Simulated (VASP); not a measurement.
# LuSi2: equation of state with PBE+D4

The system is LuSi2.

```
Lu Si
1.0
     3.75000    0.00000    0.00000
    -1.87500    3.24760    0.00000
     0.00000    0.00000    4.05000
Lu Si
1 2
Direct
  0.00000 0.00000 0.00000
  0.66667 0.33333 0.50000
  0.33333 0.66667 0.50000
```

| Quantity | Value |
| --- | --- |
| Program | VASP 6.6.1 |
| Task | equation of state |
| Functional | PBE |
| Dispersion | D4 |
| Potentials or basis | VASP PAW PBE potentials, release 64 (Lu_3, Si), 4f in core |
| Cutoff | 520 eV |
| k mesh | 6 × 6 × 5 |
| Occupations | tetrahedron |
| Spin | spin-orbit coupling, no magnetisation |
| Further INCAR settings | ALGO = Fast; EDIFF = 1.00e-06 |

* Equilibrium volume: 18.23 Å³/atom (rough: see the caveat)
* Bulk modulus at fixed shape and positions: 104 GPa (rough)

Energy against volume, from the lowest point:
| volume (Å³/atom) | energy (meV/atom) |
| --- | --- |
| 15.454 | 171.20 |
| 15.783 | 125.08 |
| 16.112 | 86.94 |
| 16.441 | 56.02 |
| 16.770 | 31.61 |
| 17.099 | 13.12 |
| 17.427 | 0.00 |

Wall time 21 min on 1 thread of Intel(R) Xeon(R) 6975P-C (Granite Rapids) (shared host), peak memory 0.41 GiB.

Caveat: the minimum lies near or beyond the end of the volumes run; the cell was scaled at fixed shape and fractional positions, which overstates the stiffness of a crystal with free parameters, most of all of layers and chains.
